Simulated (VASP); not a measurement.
# ZrGeSe (P4/nmm) in VASP: single point with PBEsol

Aim: the single point of ZrGeSe with PBEsol.

Program: VASP 6.6.1. These are calculated values, not measurements. Logs are shortened: lines on timing, memory, paths and dates and some standing lists are left out, and cuts for length are marked.

### Step 1. The cell of the first run

It takes space group P4/nmm (No. 129, tetragonal). Conventional cell: a = 3.681 Å, b = 3.681 Å, c = 8.267 Å, α = 90.00°, β = 90.00°, γ = 90.00°. Within 3.7 Å of Zr (site symmetry 4mm) lie 5 Se at 2.78 to 2.95 Å and 4 Ge at 2.85 Å and 4 Zr at 3.68 Å. Within 3.4 Å of Ge (site symmetry -4m2) lie 4 Ge at 2.60 Å and 4 Zr at 2.85 Å. Within 3.7 Å of Se (site symmetry 4mm) lie 5 Zr at 2.78 to 2.95 Å and 8 Se at 3.27 to 3.68 Å and 4 Ge at 3.64 Å.

### Step 2. Single point, PBEsol

File INCAR:

```
PREC = Accurate ; ENCUT = 500
EDIFF = 1E-6 ; ISMEAR = 0
SIGMA = 0.1 ; LREAL = F
LASPH = T ; NELM = 120
ALGO = Normal ; ISIF = 2
LWAVE = F ; LCHARG = T
GGA = PS ; LELF = T
LVHAR = T ; NBANDS = 41
GGA_COMPAT = F
```

File KPOINTS:

```
Automatic mesh
0
Gamma
  10 10 6
```

File POSCAR:

```
ZrGeSe
1.0
    3.6807986706      0.0000000000      0.0000000000
    0.0000000000      3.6807986706      0.0000000000
    0.0000000000      0.0000000000      8.2670411273
Zr Ge Se
2 2 2
Direct
    0.0000000000      0.5000000000      0.2630863096
    0.5000000000      0.0000000000      0.7369136904
    0.0000000000      0.0000000000      0.0000000000
    0.5000000000      0.5000000000      0.0000000000
    0.0000000000      0.5000000000      0.6199778428
    0.5000000000      0.0000000000      0.3800221572
```

Potentials or basis: VASP PAW PBE potentials, release 64 (Zr_sv, Ge_d, Se).

On the command line:

```
$ cat potpaw_PBE.64/Zr_sv/POTCAR potpaw_PBE.64/Ge_d/POTCAR potpaw_PBE.64/Se/POTCAR > POTCAR
$ mpirun -np 1 vasp_std > vasp.out
```

OUTCAR:

```text
PREC = Accurate
   ENCUT = 500
   EDIFF = 1E-6
   ISMEAR = 0
   LREAL = F
   LASPH = T
   NELM = 120
   ISIF = 2
   GGA = PS

 ion  position               nearest neighbor table
   1  0.000  0.500  0.263-   6 2.78   6 2.78   6 2.78   6 2.78   4 2.85   4 2.85   3 2.85   3 2.85
                             5 2.95
   2  0.500  0.000  0.737-   5 2.78   5 2.78   5 2.78   5 2.78   4 2.85   3 2.85   3 2.85   4 2.85
                             6 2.95
   3  0.000  0.000  0.000-   4 2.60   4 2.60   4 2.60   4 2.60   2 2.85   2 2.85   1 2.85   1 2.85

   4  0.500  0.500  0.000-   3 2.60   3 2.60   3 2.60   3 2.60   2 2.85   1 2.85   1 2.85   2 2.85

   5  0.000  0.500  0.620-   2 2.78   2 2.78   2 2.78   2 2.78   1 2.95
   6  0.500  0.000  0.380-   1 2.78   1 2.78   1 2.78   1 2.78   2 2.95

  LATTYP: Found a simple tetragonal cell.
 ALAT       =     3.6807986706
 C/A-ratio  =     2.2459911196

  Lattice vectors:

 A1 = (   3.6807986706,   0.0000000000,   0.0000000000)
 A2 = (   0.0000000000,   3.6807986706,   0.0000000000)
 A3 = (   0.0000000000,   0.0000000000,   8.2670411273)

Analysis of symmetry for initial positions (statically):
=====================================================================
 Subroutine PRICEL returns:
 Original cell was already a primitive cell.

 Routine SETGRP: Setting up the symmetry group for a
 simple tetragonal supercell.

 Subroutine GETGRP returns: Found 16 space group operations
 (whereof  8 operations were pure point group operations)
 out of a pool of 16 trial point group operations.

The static configuration has the point symmetry D_2d.
 The point group associated with its full space group is D_4h.

Analysis of symmetry for dynamics (positions and initial velocities):
=====================================================================
 Subroutine PRICEL returns:
 Original cell was already a primitive cell.

 Routine SETGRP: Setting up the symmetry group for a
 simple tetragonal supercell.

 Subroutine GETGRP returns: Found 16 space group operations
 (whereof  8 operations were pure point group operations)
 out of a pool of 16 trial point group operations.

The dynamic configuration has the point symmetry D_2d.
 The point group associated with its full space group is D_4h.

 Subroutine INISYM returns: Found 16 space group operations
 (whereof  8 operations are pure point group operations),
 and found     1 'primitive' translations

----------------------------------------------------------------------------------------

                                     Primitive cell

  volume of cell :     112.0042

  direct lattice vectors                    reciprocal lattice vectors
     3.680798671  0.000000000  0.000000000     0.271680168  0.000000000  0.000000000
     0.000000000  3.680798671  0.000000000     0.000000000  0.271680168  0.000000000
     0.000000000  0.000000000  8.267041127     0.000000000  0.000000000  0.120962263

  length of vectors
     3.680798671  3.680798671  8.267041127     0.271680168  0.271680168  0.120962263

  position of ions in fractional coordinates (direct lattice)
     0.000000000  0.500000000  0.263086310
     0.500000000  0.000000000  0.736913690
     0.000000000  0.000000000  0.000000000
     0.500000000  0.500000000  0.000000000
     0.000000000  0.500000000  0.619977843
     0.500000000  0.000000000  0.380022157

  ion indices of the primitive-cell ions
   primitive index   ion index
                 1           1
                 2           2
                 3           3
                 4           4
                 5           5
                 6           6

----------------------------------------------------------------------------------------

 KPOINTS: Automatic mesh

Automatic generation of k-mesh.
 Grid dimensions read from file:
 generate k-points for:   10   10    6

 Generating k-lattice:

  Cartesian coordinates                     Fractional coordinates (reciprocal lattice)
     0.027168017  0.000000000  0.000000000     0.100000000  0.000000000  0.000000000
     0.000000000  0.027168017  0.000000000     0.000000000  0.100000000  0.000000000
     0.000000000  0.000000000  0.020160377     0.000000000  0.000000000  0.166666667

  Length of vectors
     0.027168017  0.027168017  0.020160377

  Shift w.r.t. Gamma in fractional coordinates (k-lattice)
     0.000000000  0.000000000  0.000000000

 Subroutine IBZKPT returns following result:
 ===========================================

 Found     84 irreducible k-points:

 Following reciprocal coordinates:
            Coordinates               Weight
  0.000000  0.000000  0.000000      1.000000
  0.100000  0.000000  0.000000      4.000000
  0.200000  0.000000  0.000000      4.000000
  0.300000  0.000000  0.000000      4.000000
  0.400000  0.000000  0.000000      4.000000
  0.500000  0.000000  0.000000      2.000000
[... 16 lines left out ...]
  0.100000  0.000000  0.166667      8.000000
  0.200000  0.000000  0.166667      8.000000
 [... further k-points ...]
   k-points           NKPTS =     84   k-points in BZ     NKDIM =     84   number of bands    NBANDS=     41
   number of dos      NEDOS =    301   number of ions     NIONS =      6
   total plane-waves  NPLWV =  47040
   dimension x,y,z NGX =    28 NGY =   28 NGZ =   60
   dimension x,y,z NGXF=    56 NGYF=   56 NGZF=  120
   ions per type =               2   2   2
   NGX,Y,Z   is equivalent  to a cutoff of  12.65, 12.65, 12.07 a.u.
   NGXF,Y,Z  is equivalent  to a cutoff of  25.29, 25.29, 24.13 a.u.
 SYSTEM =  unknown system
   PREC   = accura    normal or accurate (medium, high low for compatibility)
   ISTART =      0    job   : 0-new  1-cont  2-samecut
   ICHARG =      2    charge: 1-file 2-atom 10-const
   ISPIN  =      1    spin polarized calculation?
   LNONCOLLINEAR =      F non collinear calculations
   LSORBIT =      F    spin-orbit coupling
   LASPH  =      T    aspherical Exc in radial PAW
   ENCUT  =  500.0 eV  36.75 Ry    6.06 a.u.   6.71  6.71 15.07*2*pi/ulx,y,z
   NELM   =    120;   NELMIN=  2; NELMDL= -5     # of ELM steps
   EDIFF  = 0.1E-05   stopping-criterion for ELM
   LREAL  =      F    real-space projection
   EDIFFG = 0.1E-04   stopping-criterion for IOM
   NSW    =      0    number of steps for IOM
   IBRION =     -1    ionic relax: 0-MD 1-quasi-New 2-CG
   NFREE  =      0    steps in history (QN), initial steepest desc. (CG)
   ISIF   =      2    stress and relaxation
   ISYM   =      2    0-nonsym 1-usesym 2-fastsym
   POTIM  = 0.5000    time-step for ionic-motion
   TEBEG  =    0.0;   TEEND  =   0.0 temperature during run
   PSTRESS=    0.0 pullay stress
   NELECT =      64.0000    total number of electrons
   NUPDOWN=      -1.0000    fix difference up-down
   EMIN   =  10.00;   EMAX   =-10.00  energy-range for DOS
   EFERMI =   0.00;   METHOD = LEGACY
   ISMEAR =     0;   SIGMA  =   0.10  broadening in eV -4-tet -1-fermi 0-gaus
   EFERMI_NEDOS =   21; number of points for ismear=-14 and -15
   IALGO  =     38    algorithm
   IMIX   =      4    mixing-type and parameters
     AMIX     =   0.40;   BMIX     =  1.00
     AMIX_MAG =   1.60;   BMIX_MAG =  1.00
  volume/ion in A,a.u.               =      18.67       125.97
  Fermi-wavevector in a.u.,A,eV,Ry     =   1.358491  2.567176 25.109520  1.845498
  Thomas-Fermi vector in A             =   2.485320
   LORBIT       =      0    0 simple, 1 ext, 2 COOP (PROOUT), +10 PAW based schemes
   GGA     = PS    functional components
   LHFCALC =     F    Hartree Fock is set to
   AEXX    =    0.0000 exact exchange contribution
   IVDW    =     0    specifies the selected vdW correction
   LEPSILON=     F    determine dielectric tensor
   LRPA    =     F    only Hartree local field effects (RPA)
 non-spin polarized calculation
 Gauss-broadening in eV      SIGMA  =   0.10
  energy-cutoff  :      500.00
  volume of cell :      112.00
 maximum number of plane-waves:      2920
 NGX is ok and might be reduce to    28
   NGX = 13   NGY = 13   NGZ = 31

 number of electron      64.0000014 magnetization

 Free energy of the ion-electron system (eV)
  ---------------------------------------------------
  ext. energy  EPLUGINS =         0.00000000
  ---------------------------------------------------
  free energy    TOTEN  =       -42.55866976 eV

  energy without entropy =      -42.55190169  energy(sigma->0) =      -42.55528573

 E-fermi :   8.7342     XC(G=0): -11.5460

 val. band max:        8.7076671513   @ k =   0.0000   0.0000   0.3333
 cond. band min:       8.7573969592   @ k =   0.3000   0.1000   0.0000
 fundamental gap:      0.0497298080
 Fermi energy:         8.7342315734

 k-point     1 :       0.0000    0.0000    0.0000
  band No.  band energies     occupation
      1     -40.8301      2.00000
      2     -40.8291      2.00000
      3     -18.9548      2.00000
      4     -18.9151      2.00000
      5     -18.8726      2.00000
      6     -18.8726      2.00000
[... 33 lines left out ...]
     40      12.5730      0.00000
     41      12.5733      0.00000

 k-point     2 :       0.1000    0.0000    0.0000
  band No.  band energies     occupation
      1     -40.8292      2.00000
      2     -40.8282      2.00000
      3     -18.9523      2.00000
      4     -18.9142      2.00000
      5     -18.8898      2.00000
      6     -18.8893      2.00000
[... 33 lines left out ...]
     40      12.0983      0.00000
     41      12.5999      0.00000

 k-point     3 :       0.2000    0.0000    0.0000
  band No.  band energies     occupation
      1     -40.8268      2.00000
      2     -40.8260      2.00000
      3     -18.9498      2.00000
      4     -18.9352      2.00000
      5     -18.9290      2.00000
      6     -18.9115      2.00000
[... 33 lines left out ...]
     40      11.9241      0.00000
     41      12.5959      0.00000

 k-point     4 :       0.3000    0.0000    0.0000
  band No.  band energies     occupation
      1     -40.8238      2.00000
      2     -40.8232      2.00000
      3     -18.9926      2.00000
      4     -18.9903      2.00000
      5     -18.9305      2.00000
      6     -18.9094      2.00000
[... 825 lines left out ...]
     40      12.4628      0.00000
     41      12.4629      0.00000

 k-point    23 :       0.1000    0.0000    0.1667
  band No.  band energies     occupation
      1     -40.8292      2.00000
      2     -40.8283      2.00000
      3     -18.9503      2.00000
      4     -18.9162      2.00000
      5     -18.8912      2.00000
      6     -18.8879      2.00000
[... 33 lines left out ...]
     40      12.2231      0.00000
     41      12.4788      0.00000

 k-point    24 :       0.2000    0.0000    0.1667
  band No.  band energies     occupation
      1     -40.8268      2.00000
      2     -40.8260      2.00000
      3     -18.9489      2.00000
      4     -18.9359      2.00000
      5     -18.9277      2.00000
      6     -18.9129      2.00000
[... 33 lines left out ...]
     40      12.1006      0.00000
     41      12.4459      0.00000

 [... further k-points ...]

------------------------ aborting loop because EDIFF is reached ----------------------------------------

  FORCE on cell =-STRESS in cart. coord.  units (eV):
  Direction    XX          YY          ZZ          XY          YZ          ZX
  --------------------------------------------------------------------------------------
  -------------------------------------------------------------------------------------
  Total        0.1293513      0.1293513      0.1073830      0.0000000      0.0000000     -0.0000000
  in kB        1.8503208      1.8503208      1.5360736      0.0000000      0.0000000     -0.0000000
  external PRESSURE =       1.7455717 kB  Pullay stress =       0.0000000 kB

 VOLUME and BASIS-vectors are now :
 -----------------------------------------------------------------------------
  energy-cutoff  :      500.00
  volume of cell :      112.00
      direct lattice vectors                 reciprocal lattice vectors
     3.680798671  0.000000000  0.000000000     0.271680168  0.000000000  0.000000000
     0.000000000  3.680798671  0.000000000     0.000000000  0.271680168  0.000000000
     0.000000000  0.000000000  8.267041127     0.000000000  0.000000000  0.120962263

 POSITION                                       TOTAL-FORCE (eV/Angst)
 -----------------------------------------------------------------------------------
      0.00000      1.84040      2.17495         0.000000      0.000000     -0.003391
      1.84040      0.00000      6.09210        -0.000000     -0.000000      0.003391
      0.00000      0.00000      0.00000        -0.000000      0.000000      0.000000
      1.84040      1.84040      0.00000        -0.000000      0.000000      0.000000
      0.00000      1.84040      5.12538        -0.000000      0.000000     -0.007652
      1.84040      0.00000      3.14166        -0.000000      0.000000      0.007652
 -----------------------------------------------------------------------------------
    total drift:                                0.000000      0.000000     -0.000000

  FREE ENERGIE OF THE ION-ELECTRON SYSTEM (eV)
  ---------------------------------------------------
  free  energy   TOTEN  =       -42.5586697608 eV

  energy  without entropy=      -42.5519016946  energy(sigma->0) =      -42.55528573
```

It took 4.5 min on 1 thread of Intel Xeon Platinum 8375C at 2.90GHz (Ice Lake), shared host; peak memory 0.43 GiB.

What came out:

```yaml
Free_energy: -42.5587 eV
Pressure: 0.2 GPa
Largest_force: 0.008 eV/Å
Band_gap_on_the_k_mesh: zero (bands 32 and 33 overlap by 0.53 eV)
```

Forces on the atoms (eV/Å):
```
Zr   0.000  0.000 -0.003
Zr   0.000  0.000  0.003
Ge   0.000  0.000  0.000
Ge   0.000  0.000  0.000
Se   0.000  0.000 -0.008
Se   0.000  0.000  0.008
```

Levels at points of the mesh, in eV from the Fermi level:
| k point | band 30 | band 31 | band 32 | band 33 | band 34 | band 35 |
| --- | --- | --- | --- | --- | --- | --- |
| (0.00, 0.00, 0.00) | -1.77 | -1.77 | -0.88 | -0.33 | 0.16 | 1.08 |
| (0.50, 0.00, 0.00) | -1.93 | -0.65 | -0.65 | 0.54 | 0.54 | 1.82 |
| (0.50, 0.50, 0.00) | -3.69 | -2.31 | -2.31 | 2.69 | 2.69 | 2.69 |
| (0.00, 0.00, 0.50) | -2.52 | -1.70 | -1.70 | 0.08 | 0.68 | 1.11 |
| (0.50, 0.00, 0.50) | -1.81 | -0.39 | -0.39 | 0.72 | 0.72 | 1.75 |
| (0.50, 0.50, 0.50) | -3.51 | -2.31 | -2.31 | 1.27 | 1.27 | 2.69 |

Caveat: the PAW data sets were made with another functional, which shifts forces and pressure a little.

The gap in the log of VASP goes by the Fermi energy; the results here count the filled bands.